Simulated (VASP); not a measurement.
# EuIr2 (Fd-3m) in VASP: a series of runs

Runs on EuIr2. Level: PBEsol. Tasks: single point.

Program: VASP 6.6.1. These are calculated values, not measurements. Logs are shortened: lines on timing, memory, paths and dates and some standing lists are left out, and cuts for length are marked.

## 1. The cell of the first run

It takes space group Fd-3m (No. 227, cubic). The conventional cell has a = 7.634 Å, b = 7.634 Å, c = 7.634 Å, α = 90.00°, β = 90.00°, γ = 90.00°. Within 4.2 Å of Eu (site symmetry -43m) lie 12 Ir at 3.16 Å and 4 Eu at 3.31 Å. Ir (site symmetry -3m) has 6 Ir at 2.70 Å and 6 Eu at 3.16 Å within 3.6 Å.

## 2. Single point, PBEsol, collinear spin, antiferromagnetic start

File INCAR:

```
SYSTEM = EuIr2
ALGO     = Normal         ! electronic algorithm
EDIFF    = 1E-7           ! SCF threshold, eV
ENCUT    = 520            ! plane-wave cutoff, eV
GGA      = PS             ! functional
ISIF     = 2              ! what is computed and relaxed
ISMEAR   = 1              ! smearing method
ISPIN    = 2              ! spin polarisation
LASPH    = .True.         ! aspherical terms in the spheres
LCHARG   = .False.        ! write CHGCAR
LMAXMIX  = 6              ! l up to which the mixer works
LORBIT   = 11             ! projections on sites
LREAL    = .False.        ! projectors in reciprocal space
LWAVE    = .False.        ! write WAVECAR
MAGMOM   = 4.9 -4.9 0 0 0 0 ! initial moments
NBANDS   = 48             ! bands
NELM     = 150            ! most SCF steps
PREC     = Accurate       ! precision mode
SIGMA    = 0.05           ! smearing width, eV
```

File KPOINTS:

```
k-points
0
Gamma
  6 6 6
  0 0 0
```

File POSCAR:

```
EuIr2
1.0
    0.0000000000      3.8170700000      3.8170700000
    3.8170700000      0.0000000000      3.8170700000
    3.8170700000      3.8170700000      0.0000000000
Eu Ir
2 4
Direct
    0.7500000000      0.7500000000      0.7500000000
    0.5000000000      0.5000000000      0.5000000000
    0.1250000000      0.6250000000      0.1250000000
    0.1250000000      0.1250000000      0.6250000000
    0.6250000000      0.1250000000      0.1250000000
    0.1250000000      0.1250000000      0.1250000000
```

Potentials or basis: VASP PAW PBE potentials, release 64 (Eu, Ir).

The run is started by

```sh
> cat potpaw_PBE.64/Eu/POTCAR potpaw_PBE.64/Ir/POTCAR > POTCAR
> mpirun -np 1 vasp_std > vasp.out
```

OUTCAR:

```text
SYSTEM = EuIr2
   EDIFF = 1E-7
   ENCUT = 520
   GGA = PS
   ISIF = 2
   ISMEAR = 1
   ISPIN = 2
   LASPH = .True.
   LORBIT = 11
   LREAL = .False.
   NELM = 150
   PREC = Accurate

 ion  position               nearest neighbor table
   1  0.750  0.750  0.750-   3 3.16   4 3.16   5 3.16   6 3.16   6 3.16   6 3.16   4 3.16   5 3.16
                             3 3.16   3 3.16   4 3.16   5 3.16   2 3.31   2 3.31   2 3.31   2 3.31
   2  0.500  0.500  0.500-   6 3.16   6 3.16   3 3.16   4 3.16   5 3.16   4 3.16   3 3.16   5 3.16
                             6 3.16   3 3.16   4 3.16   5 3.16   1 3.31   1 3.31   1 3.31   1 3.31
   3  0.125  0.625  0.125-   6 2.70   4 2.70   4 2.70   5 2.70   6 2.70   5 2.70   1 3.16   2 3.16
                             2 3.16   1 3.16   2 3.16   1 3.16
   4  0.125  0.125  0.625-   6 2.70   3 2.70   5 2.70   6 2.70   3 2.70   5 2.70   1 3.16   2 3.16
                             2 3.16   1 3.16   2 3.16   1 3.16
   5  0.625  0.125  0.125-   6 2.70   4 2.70   3 2.70   3 2.70   4 2.70   6 2.70   1 3.16   2 3.16
                             1 3.16   2 3.16   1 3.16   2 3.16
   6  0.125  0.125  0.125-   3 2.70   4 2.70   5 2.70   4 2.70   3 2.70   5 2.70   2 3.16   1 3.16
                             2 3.16   1 3.16   2 3.16   1 3.16

  LATTYP: Found a face centered cubic cell.
 ALAT       =     7.6341400000

  Lattice vectors:

 A1 = (   0.0000000000,   3.8170700000,   3.8170700000)
 A2 = (   3.8170700000,   0.0000000000,   3.8170700000)
 A3 = (   3.8170700000,   3.8170700000,   0.0000000000)

Analysis of symmetry for initial positions (statically):
=====================================================================
 Subroutine PRICEL returns:
 Original cell was already a primitive cell.

 Routine SETGRP: Setting up the symmetry group for a
 face centered cubic supercell.

 Subroutine GETGRP returns: Found 48 space group operations
 (whereof 24 operations were pure point group operations)
 out of a pool of 48 trial point group operations.

The static configuration has the point symmetry T_d .
 The point group associated with its full space group is O_h .

Analysis of symmetry for dynamics (positions and initial velocities):
=====================================================================
 Subroutine PRICEL returns:
 Original cell was already a primitive cell.

 Routine SETGRP: Setting up the symmetry group for a
 face centered cubic supercell.

 Subroutine GETGRP returns: Found 48 space group operations
 (whereof 24 operations were pure point group operations)
 out of a pool of 48 trial point group operations.

[... 157 lines left out ...]
 Free energy of the ion-electron system (eV)
  ---------------------------------------------------
  ext. energy  EPLUGINS =         0.00000000
  ---------------------------------------------------
  free energy    TOTEN  =       -65.82831695 eV

  energy without entropy =      -65.82868196  energy(sigma->0) =      -65.82843862

 E-fermi :   6.2510     XC(G=0): -12.6182

 val. band max:        6.2457146647   @ k =   0.3333   0.0000   0.0000
 cond. band min:       6.2694925943   @ k =   0.5000   0.0000   0.0000
 fundamental gap:      0.0237779297
 Fermi energy:         6.2510159812

 spin component 1

 k-point     1 :       0.0000    0.0000    0.0000
  band No.  band energies     occupation
      1     -34.5639      1.00000
      2     -31.6375      1.00000
      3     -13.3684      1.00000
      4     -13.3684      1.00000
      5     -13.3684      1.00000
      6     -11.2185      1.00000
[... 789 lines left out ...]
     46      10.6492      0.00000
     47      10.6583      0.00000
 Fermi energy:         6.2510159812

 spin component 2

 k-point     1 :       0.0000    0.0000    0.0000
  band No.  band energies     occupation
      1     -34.5639      1.00000
      2     -31.6375      1.00000
      3     -13.3684      1.00000
      4     -13.3684      1.00000
      5     -13.3684      1.00000
      6     -11.2185      1.00000
[... 789 lines left out ...]
     46      10.6492      0.00000
     47      10.6582      0.00000
 [bands above 47 left out]

------------------------ aborting loop because EDIFF is reached ----------------------------------------

  FORCE on cell =-STRESS in cart. coord.  units (eV):
  Direction    XX          YY          ZZ          XY          YZ          ZX
  --------------------------------------------------------------------------------------
  -------------------------------------------------------------------------------------
  Total       -3.9842862     -3.9842862     -3.9842862      0.0000000      0.0000000      0.0000000
  in kB      -57.3905971    -57.3905971    -57.3905971      0.0000000      0.0000000      0.0000000
  external PRESSURE =     -57.3905971 kB  Pullay stress =       0.0000000 kB

 VOLUME and BASIS-vectors are now :
 -----------------------------------------------------------------------------
  energy-cutoff  :      520.00
  volume of cell :      111.23
      direct lattice vectors                 reciprocal lattice vectors
     0.000000000  3.817070000  3.817070000    -0.130990524  0.130990524  0.130990524
     3.817070000  0.000000000  3.817070000     0.130990524 -0.130990524  0.130990524
     3.817070000  3.817070000  0.000000000     0.130990524  0.130990524 -0.130990524

 POSITION                                       TOTAL-FORCE (eV/Angst)
 -----------------------------------------------------------------------------------
      5.72560      5.72560      5.72560         0.000000      0.000000     -0.000000
      3.81707      3.81707      3.81707        -0.000000     -0.000000      0.000000
      2.86280      0.95427      2.86280        -0.000000     -0.000000     -0.000000
      2.86280      2.86280      0.95427        -0.000000     -0.000000     -0.000000
      0.95427      2.86280      2.86280        -0.000000     -0.000000     -0.000000
      0.95427      0.95427      0.95427        -0.000000     -0.000000     -0.000000
 -----------------------------------------------------------------------------------
    total drift:                               -0.000000     -0.000000      0.000000

  FREE ENERGIE OF THE ION-ELECTRON SYSTEM (eV)
  ---------------------------------------------------
  free  energy   TOTEN  =       -65.8283169453 eV

  energy  without entropy=      -65.8286819602  energy(sigma->0) =      -65.82843862

 total charge

# of ion       s       p       d       f       tot
--------------------------------------------------
    1        2.057   5.710   0.516   6.447  14.730
    2        2.057   5.710   0.516   6.447  14.730
    3        0.727   0.545   7.000   0.000   8.272
    4        0.727   0.545   7.000   0.000   8.272
    5        0.727   0.545   7.000   0.000   8.272
    6        0.727   0.545   7.000   0.000   8.272
--------------------------------------------------
tot          7.021  13.601  29.033  12.894  62.549

 magnetization (x)

# of ion       s       p       d       f       tot
--------------------------------------------------
    1       -0.006  -0.090   0.078   6.371   6.352
    2        0.006   0.090  -0.078  -6.371  -6.352
    3        0.000   0.000   0.000   0.000   0.000
    4        0.000   0.000   0.000   0.000   0.000
    5        0.000   0.000   0.000   0.000   0.000
    6        0.000   0.000   0.000   0.000   0.000
--------------------------------------------------
tot          0.000   0.000   0.000  -0.000  -0.000
```

Run time: 6.7 min. Hardware: 1 thread of AMD EPYC 9R45 (Zen 5), shared host; peak memory 0.35 GiB.

Results:

| Quantity | Value |
| --- | --- |
| Free energy | -65.8283 eV |
| Pressure | -5.7 GPa |
| Band gap on the k mesh | zero (filled and empty bands overlap) |
| Net moment | 0.00 μB per cell |
| Site moments | Eu +6.35, -6.35; Ir +0.00 μB |
| Valence electrons inside the program's atomic spheres | Eu 14.73; Ir 8.27 |

Caveat: the cell stands under tension; the antiferromagnetic order is the one typed at the start, and another may lie lower; the PAW data sets were made with another functional, which shifts forces and pressure a little; spin-orbit coupling is left out, which moves the levels of the heavy elements; semilocal functionals describe open f shells poorly, which spoils levels, moments and volumes. The state reached can hang on the start; a lower one may exist.

## 3. Single point, PBEsol, collinear spin, antiferromagnetic start

File INCAR:

```
SYSTEM = EuIr2
ALGO = Normal ; EDIFF = 1E-6
ENCUT = 520 ; GGA = PS
ISIF = 2 ; ISMEAR = 1
ISPIN = 2 ; LASPH = .True.
LCHARG = .True. ; LELF = .True.
LMAXMIX = 6 ; LORBIT = 11
LREAL = .False. ; LVHAR = .True.
LWAVE = .False. ; MAGMOM = 4.9 -4.9 0 0 0 0
NBANDS = 48 ; NELM = 150
PREC = Accurate ; SIGMA = 0.025
```

KPOINTS is that of step 2.

POSCAR is that of step 2.

Potentials or basis: VASP PAW PBE potentials, release 64 (Eu, Ir).

The run is started by

```sh
> cat potpaw_PBE.64/Eu/POTCAR potpaw_PBE.64/Ir/POTCAR > POTCAR
> mpirun -np 1 vasp_std > vasp.out
```

It took 7 min on 1 thread of AMD EPYC 9R45 (Zen 5), shared host; peak memory 0.35 GiB.

The run converged. Its results:

```
Free energy                                           : -65.8287 eV
Pressure                                              : -5.7 GPa
Band gap on the k mesh                                : zero (filled and empty bands overlap)
Net moment                                            : 0.00 μB per cell
Site moments                                          : Eu +6.35, -6.35; Ir +0.00 μB
Valence electrons inside the program's atomic spheres : Eu 14.73; Ir 8.27
```

Levels at points of the mesh, in eV from the Fermi level:
Spin up:
```tsv
k point	band 32	band 33	band 34	band 35	band 36	band 37	band 38	band 39
(0.00, 0.00, 0.00)	-0.10	-0.10	-0.06	-0.06	0.88	0.88	0.88	1.17
(0.50, 0.00, 0.00)	-0.20	-0.20	0.02	0.03	0.03	1.60	1.82	1.82
(0.50, 0.50, 0.00)	-0.26	-0.19	-0.19	-0.19	-0.05	-0.05	1.25	1.36
```
Spin down:
```tsv
k point	band 33	band 34	band 35	band 36	band 37	band 38
(0.00, 0.00, 0.00)	-0.10	-0.06	-0.06	0.88	0.88	0.88
(0.50, 0.00, 0.00)	-0.20	0.02	0.03	0.03	1.60	1.82
(0.50, 0.50, 0.00)	-0.19	-0.19	-0.19	-0.05	-0.05	1.25
```

Caveat: the cell stands under tension; the antiferromagnetic order is the one typed at the start, and another may lie lower; the PAW data sets were made with another functional, which shifts forces and pressure a little; spin-orbit coupling is left out, which moves the levels of the heavy elements; semilocal functionals describe open f shells poorly, which spoils levels, moments and volumes.

The gap in the log of VASP goes by the Fermi energy; the results here count the filled bands.